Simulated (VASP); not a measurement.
## TiWC2: equation of state with PBE

Crystal: TiWC2.

```
W Ti C
1.0
     1.53442    0.88590    5.05550
    -1.53442    0.88590    5.05550
     0.00000   -1.77180    5.05550
W Ti C
1 1 2
Cartesian
  0.0000 0.0000 0.0000
  0.0000 0.0000 7.5833
  0.0000 0.0000 11.3844
  0.0000 0.0000 3.7821
```

The cell comes from a database or a generator and needn't be the stable form of this composition.

- Program: VASP 6.6.1
- Task: equation of state
- Functional: PBE
- Potentials or basis: VASP PAW PBE potentials, release 64 (W_sv, Ti_sv, C)
- Cutoff: 520 eV
- k mesh: 10 × 10 × 10
- Occupations: fermi-dirac, width 0.05 eV
- Spin: no spin polarisation

```
Equilibrium volume                        : 10.29 Å³/atom
Bulk modulus at fixed shape and positions : 315 GPa
Pressure derivative of the bulk modulus   : 4.2
```

Energy against volume, from the lowest point:
```
volume (Å³/atom)  energy (meV/atom)
           9.690              37.49
           9.896              15.41
          10.102               3.25
          10.308               0.00
          10.514               4.78
          10.721              16.80
          10.927              35.34
```

All runs of the series together: 30 min on 1 thread of Intel(R) Xeon(R) Platinum 8488C (Sapphire Rapids), with other jobs on the host.

Caveat: the cell was scaled at fixed shape and fractional positions, which overstates the stiffness of a crystal with free parameters, most of all of layers and chains. The run has no spin-orbit coupling, so splittings on W are missing.
